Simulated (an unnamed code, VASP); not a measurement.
# Cross-check of Cs3Bi2Br9 between VASP and the unnamed code, part 2 of 3

Wanted: the spread between two codes on one cell, functional and k mesh.

VASP 6.6.1 and the unnamed code.

So far. Step 2 (VASP: band structure, LDA): The run ends at a pressure of -1.31 GPa, with forces up to 0.26 eV/Å.

## 3. The unnamed code: band structure, LDA

Level of this step: the unnamed code beside VASP: Kohn-Sham DFT, plane waves, LDA (unnamed code).

The unnamed code runs on its default PAW (the set named soft_2) files.

The same cell, functional (in two slightly different forms), mesh and smearing now go to the unnamed code, which takes its cutoff from its data sets.

input.yaml

```yaml
crystal:
  lattice:
    - [7.972, 0.0, 0.0]
    - [-3.986, 6.903954519, 0.0]
    - [0.0, 0.0, 9.867]
  atoms:
    - { symbol: Bi, position: [0.3333333333, 0.6666666667, 0.8082] }
    - { symbol: Bi, position: [0.6666666667, 0.3333333333, 0.1918] }
    - { symbol: Cs, position: [0.0, 0.0, 0.0] }
    - { symbol: Cs, position: [0.3333333333, 0.6666666667, 0.3331] }
    - { symbol: Cs, position: [0.6666666667, 0.3333333333, 0.6669] }
    - { symbol: Br, position: [0.6646999999, 0.8323499999, 0.6606] }
    - { symbol: Br, position: [0.1676500001, 0.8323499999, 0.6606] }
    - { symbol: Br, position: [0.1676500001, 0.3353000001, 0.6606] }
    - { symbol: Br, position: [0.8323499999, 0.6646999999, 0.3394] }
    - { symbol: Br, position: [0.8323499999, 0.1676500001, 0.3394] }
    - { symbol: Br, position: [0.3353000001, 0.1676500001, 0.3394] }
    - { symbol: Br, position: [0.0, 0.5, 0.0] }
    - { symbol: Br, position: [0.5, 0.0, 0.0] }
    - { symbol: Br, position: [0.5, 0.5, 0.0] }
hamiltonian:
  xc: lda
  pseudopotentials: { kind: paw }
kpoints:
  mp_grid: { grid: [4, 4, 2] }
  band_path:
    path:
      - [0.0, 0.0, 0.0]
      - [0.14286, 0.0, 0.0]
      - [0.28571, 0.0, 0.0]
      - [0.5, 0.0, 0.0]
      - [0.47619, 0.04762, 0.0]
      - [0.40476, 0.19048, 0.0]
      - [0.35714, 0.28571, 0.0]
      - [0.28571, 0.28571, 0.0]
      - [0.19048, 0.19048, 0.0]
      - [0.04762, 0.04762, 0.0]
      - [0.0, 0.0, 0.0]
      - [0.0, 0.0, 0.14286]
      - [0.0, 0.0, 0.35714]
      - [0.0, 0.0, 0.5]
      - [0.14286, 0.0, 0.5]
      - [0.28571, 0.0, 0.5]
      - [0.5, 0.0, 0.5]
      - [0.47619, 0.04762, 0.5]
      - [0.40476, 0.19048, 0.5]
      - [0.35714, 0.28571, 0.5]
      - [0.33333, 0.33333, 0.5]
      - [0.19048, 0.19048, 0.5]
      - [0.09524, 0.09524, 0.5]
      - [0.5, 0.0, 0.5]
      - [0.5, 0.0, 0.35714]
      - [0.5, 0.0, 0.14286]
      - [0.5, 0.0, 0.0]
      - [0.33333, 0.33333, 0.14286]
      - [0.33333, 0.33333, 0.28571]
      - [0.33333, 0.33333, 0.5]
    npoints: 1
scf:
  occupations: { method: gaussian, width: 0.03 }
  n_extra_bands: 13
output:
  forces: true
  stress: true
  eigenvalues: true
  write_density: true
  write_potential: true
  elf: true
  volumetric_format: npy
```

On the command line:

```console
$ dft run input.yaml --threads 4 --pin off --max-ram 9216MiB --backend cpu --events-out ev --progress --plain --runs-dir out
```

Numbers of over 12 decimals in the logs are rounded to 6 here.

The program printed:

```text
scf.n_extra_bands = 13 over 60 filled bands (N_el = 120.0): the run solves 73 bands
Engine: dft, aarch64-unknown-linux-gnu
Pseudopotentials: kind: paw
Pseudopotential: Bi, paw, valence charge 15, recommended cutoff 420 eV (normal), Bi.paw
Pseudopotential: Cs, paw, valence charge 9, recommended cutoff 420 eV (normal), Cs.paw
Pseudopotential: Br, paw, valence charge 7, recommended cutoff 420 eV (normal), Br.paw
Functional definition: SPW92
  exchange = slater_x
  correlation = pw_c
Crystal: 14 atoms, lattice volume = 543.063 Å³
Basis set: ecut = 420 eV, 10647 PW (Γ)
Bands: 73, of which v1, the nominal top of the filled ones, is band 60 counted from 1 (59 counted from 0)
Symmetry: 12 space group operations
Space group: P-3m1 (ITA 164), of the structure as read, at distance tolerance 8.2e-5 Å
k-points: 8 of 32
Non-local potential: Bi, projectors of the file, l = 0: 2, l = 1: 2, l = 2: 2, l = 3: 2
Non-local potential: Cs, projectors of the file, l = 0: 3, l = 1: 2, l = 2: 2, l = 3: 2
Non-local potential: Br, projectors of the file, l = 0: 2, l = 1: 2, l = 2: 2
PAW form: soft (Blöchl's): semilocal exchange-correlation on the pseudo side does not see the compensation charge
PAW frozen core: Bi, regenerated for the run's functional, and the local potential with it (the file was generated under x = pbe(κ = 0.804, μ = 0.219515), c = pbe(β = 0.066725))
PAW frozen core: Cs, regenerated for the run's functional, and the local potential with it (the file was generated under x = pbe(κ = 0.804, μ = 0.219515), c = pbe(β = 0.066725))
PAW frozen core: Br, regenerated for the run's functional, and the local potential with it (the file was generated under x = pbe(κ = 0.804, μ = 0.219515), c = pbe(β = 0.066725))
PAW one-centre angular grid: Bi, 590 points (default); XC on 64 Gauss nodes
PAW one-centre angular grid: Cs, 194 points (default); XC on 64 Gauss nodes
PAW one-centre angular grid: Br, 110 points (default); XC on 64 Gauss nodes
Initial density: superposition of atomic densities (neutral atoms: chi_scale 0, normalization atom), corrected by the library's trained network
Initial wavefunctions: pseudopotential atomic-orbital guess
Functional: x = slater, c = lda
SCF iter   1: F=—  HF=-64948.010050 eV  |F-HF|=—  |Δ(HF+E_count)|=         —  Δρ=3.82e-3  dr2=6.15e-2  ethr=1.77e-3  ⟨swp⟩=11.9  Hψ=3187  notcnv=0  defer=12
preconditioner: auto → Resta (q_TF=auto, 2.121 Å⁻¹)  ε∞=3.3  [insulator: Δε(μ)=2.375 eV  Ē_g=10.100 eV  σ=0.030 eV  W_gap=1.00  n_scr=96 (ndim 8)  ℏωp=15.4 eV  f_vac=0.034  D(μ)=0.00/eV (n_scr^D=0)  ε∞_Penn≈3.3]
SCF iter   2: F=—  HF=-64948.008321 eV  |F-HF|=—  |Δ(HF+E_count)|=   1.73e-3  Δρ=2.10e-3  dr2=1.99e-2  ethr=5.12e-5  ⟨swp⟩=2.4  Hψ=1004  notcnv=0  defer=50
SCF iter   3: F=—  HF=-64948.004384 eV  |F-HF|=—  |Δ(HF+E_count)|=   3.94e-3  Δρ=3.31e-4  dr2=1.42e-3  ethr=1.66e-5  ⟨swp⟩=2.4  Hψ=817  notcnv=0  defer=50
SCF iter   4: F=—  HF=-64948.004042 eV  |F-HF|=—  |Δ(HF+E_count)|=   3.42e-4  Δρ=1.23e-4  dr2=1.25e-4  ethr=1.19e-6  ⟨swp⟩=2.1  Hψ=901  notcnv=0  defer=50
SCF iter   5: F=—  HF=-64948.004046 eV  |F-HF|=—  |Δ(HF+E_count)|=   4.02e-6  Δρ=4.08e-5  dr2=2.55e-5  ethr=1.04e-7  ⟨swp⟩=2.0  Hψ=840  notcnv=0  defer=50
SCF iter   6: F=—  HF=-64948.004365 eV  |F-HF|=—  |Δ(HF+E_count)|=   3.18e-4  Δρ=1.20e-5  dr2=1.92e-6  ethr=2.13e-8  ⟨swp⟩=2.4  Hψ=830  notcnv=0  defer=50
SCF iter   7: F=—  HF=-64948.004365 eV  |F-HF|=—  |Δ(HF+E_count)|=   1.97e-7  Δρ=3.75e-6  dr2=1.50e-7  ethr=1.60e-9  ⟨swp⟩=2.0  Hψ=1006  notcnv=0  defer=50
SCF iter   8: F=-64948.004365 eV  HF=-64948.004365 eV  |F-HF|=4.71e-9  |Δ(HF+E_count)|=   8.19e-9  Δρ=9.85e-7  dr2=1.02e-8  ethr=8.33e-11  ⟨swp⟩=20.0  Hψ=5241  notcnv=0
SCF 1 converged in 8 iterations: F = -64948.004365 eV  dr2 = 1.02e-8
  greatest PAW one-centre occupation: 0.990 electrons in one spin orbital (limit 2), on the Bi atom at site 1 (counted from 0), in its partial waves of l = 2
NSCF: frozen V_eff on 30 k-points
SCF converged after 8 iterations
Free energy (F): -64948.004365 eV
Harris-Foulkes:  -64948.004365 eV  (|F-HF|=4.71e-9)
Internal energy: -64948.004365 eV  (E = F + TS)
E sigma→0 (E₀):  -64948.004365 eV
Fermi energy:    3.826305 eV
--- Per-component energies (eV) ---
  E_band       = -742.904529
  E_kinetic    = 2232.859086
  E_local      = -7410.358012  (includes V_loc(G=0)·N_el)
  E_nonlocal   = 1876.747790
  E_hartree    = 2463.953067
  E_xc         = -3170.565802
  E_vxc        = -1612.779544  (∫ρ·V_xc dr)
  E_paw        = -54860.358622  (= ΣΔE_a)
  E_vpaw       = -757.277902  (= ΣTr[D̂ρ^β])
  E_aug_tail   = -0.001053  (compensation charges beyond the density's cutoff)
  E_ewald      = -6082.941321
  E_core_change = 2.660501  (= ΣΔE_core)
  E_smearing   = -0.000000  (= −TS)
  E_closure    = 0.000000  (closes the sum)
  Σ components = -64948.004365   (vs F -64948.004365, Δ=0.00e0)
--- Forces (eV/Å), atoms counted from 1 ---
  atom   1  Bi     0.00000000     0.00000000     0.23898594
  atom   2  Bi     0.00000000    -0.00000000    -0.23898594
  atom   3  Cs     0.00000000    -0.00000000     0.00000000
  atom   4  Cs    -0.00000000     0.00000000     0.01978099
  atom   5  Cs    -0.00000000    -0.00000000    -0.01978099
  atom   6  Br     0.05038851     0.02909182    -0.03434523
  atom   7  Br    -0.05038851     0.02909182    -0.03434523
  atom   8  Br     0.00000000    -0.05818364    -0.03434523
  atom   9  Br     0.00000000     0.05818364     0.03434523
  atom  10  Br     0.05038851    -0.02909182     0.03434523
  atom  11  Br    -0.05038851    -0.02909182     0.03434523
  atom  12  Br     0.00000000    -0.00000000     0.00000000
  atom  13  Br     0.00000000     0.00000000     0.00000000
  atom  14  Br     0.00000000    -0.00000000     0.00000000
  max |Σ_I F_I| component: 1.39e-17 eV/Å
--- Stress (GPa, compression-positive) ---
       -1.238218      -0.000000       0.000000
        0.000000      -1.238218      -0.000000
        0.000000      -0.000000      -1.338678
  P = ⅓ Tr σ = -1.2717 GPa (-12.717 kbar)
--- Band table (eV; the first three rows and the last of 8) ---
  k-point 0: bands = [... 56 lower, 1.9672, 1.9731, 2.0075, 2.6187, 5.0339, 5.8035, 5.8035, 6.6179, ... 9 higher]
  k-point 1: bands = [... 56 lower, 2.0796, 2.1499, 2.1499, 2.1501, 5.2799, 5.2799, 5.3039, 6.7658, ... 9 higher]
  k-point 2: bands = [... 56 lower, 1.8276, 1.9329, 2.0838, 2.6032, 5.4642, 5.7286, 5.7622, 6.7355, ... 9 higher]
  k-point 7: bands = [... 56 lower, 1.8002, 1.9341, 2.1993, 2.3697, 5.6470, 5.7256, 6.0054, 6.8542, ... 9 higher]
```

Wall time 14 s (4 threads of Arm Neoverse V2, shared host); peak memory 1.5 GiB; 54 s of CPU time.

The column dr2 measures how far the density is from self-consistency, as an energy; F and HF (Harris–Foulkes) agree once it is small.

## 4. Comparison

Known differences besides the PAW data sets themselves: the two LDA forms differ slightly; the cutoff is 420 eV in the unnamed code and 350 eV in VASP; the unnamed code makes its cores anew for this functional, VASP keeps those of its LDA data sets. Total energies have different zeros and are not compared.

Both answers:

| quantity | unnamed code | VASP | difference |
| --- | --- | --- | --- |
| pressure (GPa) | -1.27 | -1.31 | +0.03 |
| gap over the path points (eV) | 2.405 | 2.394 | +0.011 |

Forces on 10 of the 14 atoms, picked by the larger force of the two programs (eV/Å; atoms numbered as in POSCAR):

| atom | unnamed code x, y, z | VASP x, y, z |
| --- | --- | --- |
| Bi1 | 0.000, 0.000, 0.239 | 0.000, 0.000, 0.264 |
| Bi2 | 0.000, 0.000, -0.239 | 0.000, 0.000, -0.264 |
| Cs4 | 0.000, 0.000, 0.020 | 0.000, 0.000, 0.019 |
| Cs5 | 0.000, 0.000, -0.020 | 0.000, 0.000, -0.019 |
| Br6 | 0.050, 0.029, -0.034 | 0.068, 0.039, -0.048 |
| Br7 | -0.050, 0.029, -0.034 | -0.068, 0.039, -0.048 |
| Br8 | 0.000, -0.058, -0.034 | 0.000, -0.079, -0.048 |
| Br9 | 0.000, 0.058, 0.034 | 0.000, 0.079, 0.048 |
| Br10 | 0.050, -0.029, 0.034 | 0.068, -0.039, 0.048 |
| Br11 | -0.050, -0.029, 0.034 | -0.068, -0.039, 0.048 |

Levels at points of the path, from each program's valence-band top (eV; 4 filled, then empty):

| k (reciprocal lattice) | unnamed code | VASP |
| --- | --- | --- |
| 0.000 0.000 0.000 | -0.66 -0.66 -0.62 -0.01 2.40 3.17 3.17 | -0.68 -0.67 -0.64 -0.01 2.39 3.16 3.16 |
| 0.143 0.000 0.000 | -0.74 -0.65 -0.59 0.00 2.59 3.11 3.16 | -0.76 -0.67 -0.60 0.00 2.58 3.10 3.15 |
| 0.286 0.000 0.000 | -0.81 -0.72 -0.53 -0.05 2.89 3.12 3.13 | -0.83 -0.74 -0.55 -0.05 2.88 3.12 3.12 |
| 0.500 0.000 0.000 | -0.84 -0.58 -0.50 -0.28 3.10 3.11 3.15 | -0.86 -0.59 -0.52 -0.29 3.09 3.10 3.14 |
| 0.476 0.048 0.000 | -0.83 -0.58 -0.50 -0.28 3.03 3.12 3.21 | -0.85 -0.58 -0.52 -0.29 3.02 3.11 3.20 |
| 0.405 0.190 0.000 | -0.73 -0.57 -0.50 -0.28 2.79 3.26 3.35 | -0.75 -0.59 -0.51 -0.29 2.79 3.25 3.34 |
| 0.357 0.286 0.000 | -0.68 -0.64 -0.42 -0.33 2.71 3.36 3.38 | -0.70 -0.66 -0.43 -0.33 2.70 3.35 3.37 |
| 0.286 0.286 0.000 | -0.66 -0.64 -0.50 -0.27 2.73 3.34 3.34 | -0.67 -0.66 -0.50 -0.27 2.73 3.33 3.33 |
| 0.190 0.190 0.000 | -0.79 -0.61 -0.61 -0.08 2.92 3.14 3.14 | -0.80 -0.63 -0.63 -0.08 2.92 3.13 3.13 |
| 0.048 0.048 0.000 | -0.69 -0.64 -0.61 -0.01 2.47 3.15 3.17 | -0.71 -0.66 -0.63 -0.01 2.46 3.14 3.16 |

The forces differ by 11 meV/Å r.m.s., which is 16.0 % of the r.m.s. force of 0.07 eV/Å (both taken over all components). Among the levels compared (up to four filled and three empty ones at each point), filled levels agree within 18 meV and empty ones within 12 meV. The unnamed code's pressure holds a Pulay correction of 0.02 GPa; VASP's holds none.

## 5. The unnamed code: band structure, r2SCAN

Levels along a path test the potential and the projectors away from the mesh points.

input.yaml, as its differences from that of step 3:

```diff
@@ -21,3 +21,3 @@
 hamiltonian:
-  xc: lda
+  xc: r2scan
   pseudopotentials: { kind: paw }
@@ -65,5 +65 @@
   eigenvalues: true
-  write_density: true
-  write_potential: true
-  elf: true
-  volumetric_format: npy
```

The program printed:

```text
[...]
Crystal: 14 atoms, lattice volume = 543.063 Å³
Basis set: ecut = 500 eV, 13781 PW (Γ), exchange–correlation on 240×240×288 points (64 copies of the dense FFT grid, shifted against one another)
Bands: 73, of which v1, the nominal top of the filled ones, is band 60 counted from 1 (59 counted from 0)
Symmetry: 12 space group operations
[...]
k-points: 8 of 32
[...]
k-point 0: bands = [... 56 lower, 1.8551, 1.8561, 1.9062, 2.6952, 5.5868, 6.2790, 6.2790, 7.4749, ... 9 higher]
  k-point 1: bands = [... 56 lower, 2.0373, 2.0373, 2.0399, 2.1885, 5.8059, 5.8059, 5.8407, 7.3655, ... 9 higher]
  k-point 2: bands = [... 56 lower, 1.7329, 1.8276, 1.9756, 2.6634, 5.9809, 6.2213, 6.2451, 7.3271, ... 9 higher]
  k-point 7: bands = [... 56 lower, 1.7033, 1.8275, 2.1959, 2.4071, 6.1578, 6.2195, 6.4830, 7.3944, ... 9 higher]
[key lines of the parts left out:]
SCF converged after 7 iterations
Free energy (F): -67035.579185 eV
Fermi energy:    4.140993 eV
P = ⅓ Tr σ = 0.6208 GPa (6.208 kbar)
```

Wall time 25 s (4 threads); peak memory 2.4 GiB.

## 6. VASP: band structure, r2SCAN

The same cell, functional, mesh and smearing now go to VASP, with its own data sets and cutoff.

INCAR

```
SYSTEM = Cs3Bi2Br9
PREC = Accurate
ENCUT = 350
EDIFF = 1E-06
NELM = 100
ISMEAR = 0
SIGMA = 0.03
LREAL = .FALSE.
ALGO = Normal
METAGGA = R2SCAN
LASPH = .TRUE.
NBANDS = 92
LORBIT = 11
LWAVE = .FALSE.
LCHARG = .FALSE.
KPAR = 4
NCORE = 2
```

POSCAR

```
Cs3Bi2Br9
1.0
    7.9720000000      0.0000000000      0.0000000000
   -3.9860000000      6.9039545190      0.0000000000
    0.0000000000      0.0000000000      9.8670000000
Bi Cs Br
2 3 9
Direct
    0.3333333333      0.6666666667      0.8082000000
    0.6666666667      0.3333333333      0.1918000000
    0.0000000000      0.0000000000      0.0000000000
    0.3333333333      0.6666666667      0.3331000000
    0.6666666667      0.3333333333      0.6669000000
    0.6646999999      0.8323499999      0.6606000000
    0.1676500001      0.8323499999      0.6606000000
    0.1676500001      0.3353000001      0.6606000000
    0.8323499999      0.6646999999      0.3394000000
    0.8323499999      0.1676500001      0.3394000000
    0.3353000001      0.1676500001      0.3394000000
    0.0000000000      0.5000000000      0.0000000000
    0.5000000000      0.0000000000      0.0000000000
    0.5000000000      0.5000000000      0.0000000000
```

KPOINTS

```
Automatic mesh
0
Gamma
4 4 2
0 0 0
```

KPOINTS_OPT

```
Line mode
8
Line-mode
Reciprocal
  0.00000000   0.00000000   0.00000000 GAMMA
  0.50000000   0.00000000   0.00000000 M

  0.50000000   0.00000000   0.00000000 M
  0.33333333   0.33333333   0.00000000 K

  0.33333333   0.33333333   0.00000000 K
  0.00000000   0.00000000   0.00000000 GAMMA

  0.00000000   0.00000000   0.00000000 GAMMA
  0.00000000   0.00000000   0.50000000 A

  0.00000000   0.00000000   0.50000000 A
  0.50000000   0.00000000   0.50000000 L

  0.50000000   0.00000000   0.50000000 L
  0.33333333   0.33333333   0.50000000 H

  0.33333333   0.33333333   0.50000000 H
  0.00000000   0.00000000   0.50000000 A

  0.50000000   0.00000000   0.50000000 L
  0.50000000   0.00000000   0.00000000 M

  0.33333333   0.33333333   0.00000000 K
  0.33333333   0.33333333   0.50000000 H
```

Potentials, in the order of the species: Bi_d, Cs_sv and Br (PBE family, release 64).

On the command line:

```console
$ mpirun -np 8 vasp_std
```

The program printed:

```text
[banner, memory and clock lines left out]
running    8 mpi-ranks, on    1 nodes
[...]
|                                                                             |
|               ----> ADVICE to this user running VASP <----                  |
|                                                                             |
|     You enforced a specific xc type in the INCAR file but a different       |
|     [... a line on the potential file left out ...]
|     I HOPE YOU KNOW WHAT YOU ARE DOING!                                     |
|                                                                             |

 LDA part: xc-table for (None), standard interpolation
 POSCAR, INCAR and KPOINTS ok, starting setup
[...]
entering main loop
       N       E                     dE             d eps       ncg     rms          rms(c)
DAV:   1     0.565716360075E+03    0.56572E+03   -0.41851E+04  1528   0.875E+02
DAV:   2    -0.254846253634E+03   -0.82056E+03   -0.78563E+03  1800   0.231E+02
[...]
1 F= -.33130554E+03 E0= -.33130554E+03  d E =-.488385E-29
 Start KPOINTS_OPT (optional k-point list driver)
k-point batch [1-8\72]
       N       E                     dE             ncg
DAV:   1    -0.121176803593E+04   -0.74863E+04     1576
DAV:   2    -0.794270611521E+04   -0.67309E+04     1808
DAV:   3    -0.874046937064E+04   -0.79776E+03     1812
DAV:   4    -0.876414496927E+04   -0.23676E+02     1824
DAV:   5    -0.876474025394E+04   -0.59528E+00     2000
DAV:   6    -0.876475948332E+04   -0.19229E-01     2080
DAV:   7    -0.876475981407E+04   -0.33075E-03     2024
DAV:   8    -0.876475982220E+04   -0.81320E-05     2064
DAV:   9    -0.876475982229E+04   -0.87530E-07     1288
[...]
k-point batch [65-72\72]
       N       E                     dE             ncg
DAV:   1    -0.116803154883E+04   -0.14633E+05     1560
DAV:   2    -0.795744285365E+04   -0.67894E+04     1784
DAV:   3    -0.875422436601E+04   -0.79678E+03     1880
DAV:   4    -0.877803146216E+04   -0.23807E+02     1880
DAV:   5    -0.877855243944E+04   -0.52098E+00     1912
DAV:   6    -0.877857374390E+04   -0.21304E-01     2184
DAV:   7    -0.877857407604E+04   -0.33215E-03     1976
DAV:   8    -0.877857408464E+04   -0.85968E-05     2184
DAV:   9    -0.877857408473E+04   -0.92243E-07     1392
```

From OUTCAR (step 6):

```text
  Total        1.8805121      1.8805121      1.5504504      0.0000000      0.0000000      0.0000000
  in kB        5.5479991      5.5479991      4.5742313      0.0000000      0.0000000      0.0000000
  external PRESSURE =       5.2234098 kB  Pullay stress =       0.0000000 kB

 POSITION                                       TOTAL-FORCE (eV/Angst)
 -----------------------------------------------------------------------------------
     -0.00000      4.60264      7.97451         0.000000     -0.000000      0.225285
      3.98600      2.30132      1.89249         0.000000     -0.000000     -0.225285
      0.00000      0.00000      0.00000         0.000000     -0.000000      0.000000
     -0.00000      4.60264      3.28670         0.000000     -0.000000      0.011904
      3.98600      2.30132      6.58030         0.000000     -0.000000     -0.011904
      1.98124      5.74651      6.51814         0.162546      0.093846     -0.096683
     -1.98124      5.74651      6.51814        -0.162546      0.093846     -0.096683
      0.00000      2.31490      6.51814         0.000000     -0.187692     -0.096683
      3.98600      4.58906      3.34886         0.000000      0.187692      0.096683
      5.96724      1.15745      3.34886         0.162546     -0.093846      0.096683
      2.00476      1.15745      3.34886        -0.162546     -0.093846      0.096683
     -1.99300      3.45198      0.00000         0.000000     -0.000000      0.000000
      3.98600      0.00000      0.00000         0.000000     -0.000000      0.000000
      1.99300      3.45198      0.00000         0.000000     -0.000000      0.000000
 -----------------------------------------------------------------------------------
    total drift:                               -0.000000      0.000000     -0.000000

  FREE ENERGIE OF THE ION-ELECTRON SYSTEM (eV)
  ---------------------------------------------------
  free  energy   TOTEN  =      -331.3055365674 eV

  energy  without entropy=     -331.3055365674  energy(sigma->0) =     -331.30553657

[... 2 parts as in an earlier step ...]

[... 1 further part left out ...]
[key lines of the parts left out:]
E-fermi :   0.2877
```

The run ends at a pressure of 0.52 GPa, with forces up to 0.23 eV/Å.

(Part 2 of 3 ends here.)

[Lines on the potential files, build, host, timing and source positions are cut from VASP's logs without a mark.]

[Logs are printed without paths, hosts, clocks, repeated set-up lines and the standing remarks that a program may print on its own settings, such as how far it seeks lower states.]

[Hosts, paths, dates, database ids (printed as entryN), source tags and the programs' standing remarks are cut or masked in the printed files.]
